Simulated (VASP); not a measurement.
# TePd (P6_3/mmc) in VASP: notebook, part 2 of 2

VASP 6.6.1. The steps go on from the part before.

### 7 Equation of state, PBEsol

This step only gathers the single runs of the series.

Results:

| Property | Result |
| --- | --- |
| Equilibrium volume | 21.00 Å³/atom |
| Bulk modulus at fixed shape and positions | 116 GPa |
| Pressure derivative of the bulk modulus | 5.2 (rough: it moves with the points fitted) |

Energy against volume, from the lowest point:
| volume (Å³/atom) | energy (meV/atom) |
| --- | --- |
| 20.152 | 13.59 |
| 20.571 | 3.36 |
| 20.991 | 0.00 |
| 21.411 | 2.74 |
| 21.831 | 10.84 |

Caveat: the cell was scaled at fixed shape and fractional positions, which overstates the stiffness of a crystal with free parameters, most of all of layers and chains; the PAW data sets were made with another functional, which shifts forces and pressure a little.

The PBEsol equation of state behind this (4 atoms in its input) took 1.8 min (wall time) on 2 MPI ranks of Intel Xeon Platinum 8259CL (Skylake/Cascade Lake). The command was `mpirun -np 2 vasp_std > vasp.out`. The host was shared with other jobs.
